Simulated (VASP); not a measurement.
# TlIn (P1) in VASP: single point with PBE

Aim: the single point of TlIn with PBE.

Program: VASP 6.6.1. These are calculated values, not measurements. Logs are shortened: lines on timing, memory, paths and dates and some standing lists are left out, and cuts for length are marked.

### 1 The crystal as given

The typed cell holds 6 atoms: a = 5.913 Å, b = 5.913 Å, c = 17.740 Å, α = 33.54°, β = 33.54°, γ = 33.54°.

The cell comes from a database or a generator and needn't be the stable form of this composition.

### 2 Single point, PBE

Input file INCAR:

```
ALGO = Fast ; EDIFF = 1E-6
ENCUT = 520 ; GGA = PE
ISIF = 2 ; ISMEAR = 1
LASPH = True ; LCHARG = False
LREAL = False ; LWAVE = False
NBANDS = 48 ; NELM = 100
PREC = Accurate ; SIGMA = 0.01
```

Input file KPOINTS:

```
k-points
0
Gamma
  6 6 2
```

Input file POSCAR:

```
TlIn
1.0
    1.7063952716      0.9851877694      5.5754259406
   -1.7063952716      0.9851877694      5.5754259406
    0.0000000000     -5.9111266164     16.7262778218
Tl In
3 3
Direct
    0.4978540000      0.4912930000      0.1682160000
    0.5134260000      0.5015510000      0.4940190000
    0.4903700000      0.4962950000      0.8367420000
   -0.0014290000     -0.0182400000      0.0053760000
   -0.0135230000      0.0055300000      0.3346920000
   -0.0149130000      0.0014510000      0.6707210000
```

Potentials or basis: VASP PAW PBE potentials, release 64 (Tl_d, In_d).

Command:

```console
cat potpaw_PBE.64/Tl_d/POTCAR potpaw_PBE.64/In_d/POTCAR > POTCAR
mpirun -np 1 vasp_std > vasp.out
```

OUTCAR:

```text
EDIFF = 1E-6
   ENCUT = 520
   GGA = PE
   ISIF = 2
   ISMEAR = 1
   LASPH = True
   LREAL = False
   NELM = 100
   PREC = Accurate

 ion  position               nearest neighbor table
   1  0.498  0.491  0.168-   2 3.35   2 3.36   4 3.38   3 3.39   5 3.40   5 3.40   4 3.40   4 3.41
                             3 3.41   5 3.45
   2  0.513  0.502  0.494-   1 3.35   1 3.36   5 3.37   5 3.37   6 3.42   5 3.43   6 3.46   3 3.47
                             6 3.47   3 3.50
   3  0.490  0.496  0.837-   1 3.39   6 3.40   4 3.40   1 3.41   6 3.41   6 3.42   4 3.43   4 3.44
                             2 3.47   2 3.50
   4  0.999  0.982  0.005-   5 3.35   1 3.38   6 3.40   3 3.40   1 3.40   1 3.41   5 3.41   3 3.43
                             3 3.44   6 3.45
   5  0.986  0.006  0.335-   4 3.35   2 3.37   2 3.37   1 3.40   1 3.40   4 3.41   2 3.43   6 3.43
                             6 3.43   1 3.45
   6  0.985  0.001  0.671-   3 3.40   4 3.40   3 3.41   3 3.42   2 3.42   5 3.43   5 3.43   4 3.45
                             2 3.46   2 3.47

  LATTYP: Found a base centered monoclinic cell.
 ALAT       =    11.3235982550
 B/A-ratio  =     0.3013874624
 C/A-ratio  =     0.8525729371
 COS(beta)  =    -0.4266478332

  Lattice vectors:

 A1 = (  -1.7063952716,  -0.9851877694,  -5.5754259406)
 A2 = (   1.7063952716,  -0.9851877694,  -5.5754259406)
 A3 = (  -0.0000000000,  -7.8815021552,   5.5754259406)

Analysis of symmetry for initial positions (statically):
=====================================================================
 Subroutine PRICEL returns:
 Original cell was already a primitive cell.

 Routine SETGRP: Setting up the symmetry group for a
 base centered monoclinic supercell.

 Subroutine GETGRP returns: Found  1 space group operations
 (whereof  1 operations were pure point group operations)
 out of a pool of  4 trial point group operations.

The static configuration has the point symmetry C_1 .

Analysis of symmetry for dynamics (positions and initial velocities):
=====================================================================
 Subroutine PRICEL returns:
 Original cell was already a primitive cell.

 Routine SETGRP: Setting up the symmetry group for a
 base centered monoclinic supercell.

 Subroutine GETGRP returns: Found  1 space group operations
 (whereof  1 operations were pure point group operations)
 out of a pool of  4 trial point group operations.

The dynamic configuration has the point symmetry C_1 .

 Subroutine INISYM returns: Found  1 space group operations
 (whereof  1 operations are pure point group operations),
 and found     1 'primitive' translations

----------------------------------------------------------------------------------------

                                     Primitive cell

  volume of cell :     168.7133

  direct lattice vectors                    reciprocal lattice vectors
     1.706395272  0.985187769  5.575425941     0.293015345  0.169172489  0.059786165
    -1.706395272  0.985187769  5.575425941    -0.293015345  0.169172489  0.059786165
     0.000000000 -5.911126616 16.726277822     0.000000000 -0.112781659  0.019928722

  length of vectors
     5.913353886  5.913353886 17.740061658     0.343586538  0.343586538  0.114528846

  position of ions in fractional coordinates (direct lattice)
     0.497854000  0.491293000  0.168216000
     0.513426000  0.501551000  0.494019000
     0.490370000  0.496295000  0.836742000
     0.998571000  0.981760000  0.005376000
     0.986477000  0.005530000  0.334692000
     0.985087000  0.001451000  0.670721000

  ion indices of the primitive-cell ions
   primitive index   ion index
                 1           1
                 2           2
                 3           3
                 4           4
                 5           5
                 6           6

----------------------------------------------------------------------------------------
[... 25 lines left out ...]
|           W WW W  AAAAAA  RRRRR   N  N N  II  N  N N  G  GGG   !            |
|           WW  WW  A    A  R   R   N   NN  II  N   NN  G    G                |
|           W    W  A    A  R    R  N    N  II  N    N   GGGG   !!!           |
|                                                                             |
|     Your reciprocal lattice and k-lattice belong to different lattice       |
|     classes:                                                                |
|                                                                             |
|        The reciprocal lattice is base-centered monoclinic,                  |
|        whereas your k-lattice is rhombohedral (trigonal).                   |
|                                                                             |
|     Results are often still useful ...                                      |
|                                                                             |
 -----------------------------------------------------------------------------

 Subroutine IBZKPT returns following result:
 ===========================================

 Found     40 irreducible k-points:

 Following reciprocal coordinates:
            Coordinates               Weight
  0.000000  0.000000  0.000000      1.000000
  0.166667  0.000000 -0.000000      2.000000
  0.000000 -0.166667  0.000000      2.000000
  0.333333  0.000000 -0.000000      2.000000
 -0.000000 -0.333333  0.000000      2.000000
  0.500000  0.000000 -0.000000      1.000000
[... 16 lines left out ...]
 -0.000000 -0.166667  0.500000      2.000000
  0.333333  0.000000  0.500000      2.000000
 [... further k-points ...]
   k-points           NKPTS =     40   k-points in BZ     NKDIM =     40   number of bands    NBANDS=     48
   number of dos      NEDOS =    301   number of ions     NIONS =      6
   total plane-waves  NPLWV = 322560
   dimension x,y,z NGX =    48 NGY =   48 NGZ =  140
   dimension x,y,z NGXF=    96 NGYF=   96 NGZF=  280
   ions per type =               3   3
   NGX,Y,Z   is equivalent  to a cutoff of  13.49, 13.49, 13.12 a.u.
   NGXF,Y,Z  is equivalent  to a cutoff of  26.99, 26.99, 26.24 a.u.
 SYSTEM =  unknown system
   PREC   = accura    normal or accurate (medium, high low for compatibility)
   ISTART =      0    job   : 0-new  1-cont  2-samecut
   ICHARG =      2    charge: 1-file 2-atom 10-const
   ISPIN  =      1    spin polarized calculation?
   LNONCOLLINEAR =      F non collinear calculations
   LSORBIT =      F    spin-orbit coupling
   LASPH  =      T    aspherical Exc in radial PAW
   ENCUT  =  520.0 eV  38.22 Ry    6.18 a.u.  10.99 10.99 32.98*2*pi/ulx,y,z
   NELM   =    100;   NELMIN=  2; NELMDL= -5     # of ELM steps
   EDIFF  = 0.1E-05   stopping-criterion for ELM
   LREAL  =      F    real-space projection
   EDIFFG = 0.1E-04   stopping-criterion for IOM
   NSW    =      0    number of steps for IOM
   IBRION =     -1    ionic relax: 0-MD 1-quasi-New 2-CG
   NFREE  =      0    steps in history (QN), initial steepest desc. (CG)
   ISIF   =      2    stress and relaxation
   ISYM   =      2    0-nonsym 1-usesym 2-fastsym
   POTIM  = 0.5000    time-step for ionic-motion
   TEBEG  =    0.0;   TEEND  =   0.0 temperature during run
   PSTRESS=    0.0 pullay stress
   NELECT =      78.0000    total number of electrons
   NUPDOWN=      -1.0000    fix difference up-down
   EMIN   =  10.00;   EMAX   =-10.00  energy-range for DOS
   EFERMI =   0.00;   METHOD = LEGACY
   ISMEAR =     1;   SIGMA  =   0.01  broadening in eV -4-tet -1-fermi 0-gaus
   EFERMI_NEDOS =   21; number of points for ismear=-14 and -15
   IALGO  =     68    algorithm
   IMIX   =      4    mixing-type and parameters
     AMIX     =   0.40;   BMIX     =  1.00
     AMIX_MAG =   1.60;   BMIX_MAG =  1.00
  volume/ion in A,a.u.               =      28.12       189.76
  Fermi-wavevector in a.u.,A,eV,Ry     =   1.265872  2.392152 21.802427  1.602433
  Thomas-Fermi vector in A             =   2.399103
   LORBIT       =      0    0 simple, 1 ext, 2 COOP (PROOUT), +10 PAW based schemes
   GGA     = PE    functional components
   LHFCALC =     F    Hartree Fock is set to
   AEXX    =    0.0000 exact exchange contribution
   IVDW    =     0    specifies the selected vdW correction
   LEPSILON=     F    determine dielectric tensor
   LRPA    =     F    only Hartree local field effects (RPA)
 non-spin polarized calculation
 RMM-DIIS sequential band-by-band and
 Methfessel and Paxton  Order N= 1 SIGMA  =   0.01
  energy-cutoff  :      520.00
  volume of cell :      168.71
 maximum number of plane-waves:      4590
 NGX is ok and might be reduce to    48
   NGX = 21   NGY = 21   NGZ = 65

 number of electron      77.9999999 magnetization

 Free energy of the ion-electron system (eV)
  ---------------------------------------------------
  ext. energy  EPLUGINS =         0.00000000
  ---------------------------------------------------
  free energy    TOTEN  =       -14.19976431 eV

  energy without entropy =      -14.19974614  energy(sigma->0) =      -14.19975825

 E-fermi :   6.6691     XC(G=0): -10.0986

 val. band max:        6.6646136432   @ k =  -0.0000  -0.3333   0.0000
 cond. band min:       6.6739006237   @ k =  -0.3333   0.3333   0.0000
 fundamental gap:      0.0092869805
 Fermi energy:         6.6690908888

 k-point     1 :       0.0000    0.0000    0.0000
  band No.  band energies     occupation
      1      -7.8985      2.00000
      2      -7.8890      2.00000
      3      -7.8786      2.00000
      4      -7.8056      2.00000
      5      -7.8036      2.00000
      6      -7.7947      2.00000
[... 1213 lines left out ...]
     47      10.0705      0.00000
     48      10.2972      0.00000

 [... further k-points ...]

------------------------ aborting loop because EDIFF is reached ----------------------------------------

  FORCE on cell =-STRESS in cart. coord.  units (eV):
  Direction    XX          YY          ZZ          XY          YZ          ZX
  --------------------------------------------------------------------------------------
  -------------------------------------------------------------------------------------
  Total        1.7528088      1.0683953      1.3146045     -0.0194157      0.2035093     -0.1090924
  in kB       16.6454648     10.1459648     12.4840785     -0.1843802      1.9326165     -1.0359904
  external PRESSURE =      13.0918360 kB  Pullay stress =       0.0000000 kB

 VOLUME and BASIS-vectors are now :
 -----------------------------------------------------------------------------
  energy-cutoff  :      520.00
  volume of cell :      168.71
      direct lattice vectors                 reciprocal lattice vectors
     1.706395272  0.985187769  5.575425941     0.293015345  0.169172489  0.059786165
    -1.706395272  0.985187769  5.575425941    -0.293015345  0.169172489  0.059786165
     0.000000000 -5.911126616 16.726277822     0.000000000 -0.112781659  0.019928722

 POSITION                                       TOTAL-FORCE (eV/Angst)
 -----------------------------------------------------------------------------------
      0.01120     -0.01985      8.32854        -0.003541      0.039241      0.007797
      0.02026     -1.92027     13.92203         0.015414     -0.138527      0.019884
     -0.01011     -3.97404     19.49666        -0.020957      0.078660      0.016370
      0.02869      1.91922     11.13111         0.052799      0.060237     -0.014182
      1.67388     -1.00109     11.12901        -0.043803     -0.024857     -0.005988
      1.67847     -2.99279     16.71904         0.000086     -0.014754     -0.023881
 -----------------------------------------------------------------------------------
    total drift:                               -0.000030     -0.000045      0.000252

  FREE ENERGIE OF THE ION-ELECTRON SYSTEM (eV)
  ---------------------------------------------------
  free  energy   TOTEN  =       -14.1997643055 eV

  energy  without entropy=      -14.1997461437  energy(sigma->0) =      -14.19975825
```

It took 18 min on 1 thread of Intel Xeon Platinum 8488C (Sapphire Rapids), shared host; peak memory 0.8 GiB.

Results:

| Property | Result |
| --- | --- |
| Free energy | -14.1998 eV |
| Pressure | 1.3 GPa |
| Largest force | 0.141 eV/Å |
| Band gap on the k mesh | none (metal or under the smearing width) |

Forces on the atoms (eV/Å):
```
Tl  -0.004  0.039  0.008
Tl   0.015 -0.139  0.020
Tl  -0.021  0.079  0.016
In   0.053  0.060 -0.014
In  -0.044 -0.025 -0.006
In   0.000 -0.015 -0.024
```

Stress tensor (GPa, compression positive):
```
 1.66 -0.02 -0.10
-0.02  1.01  0.19
-0.10  0.19  1.25
```
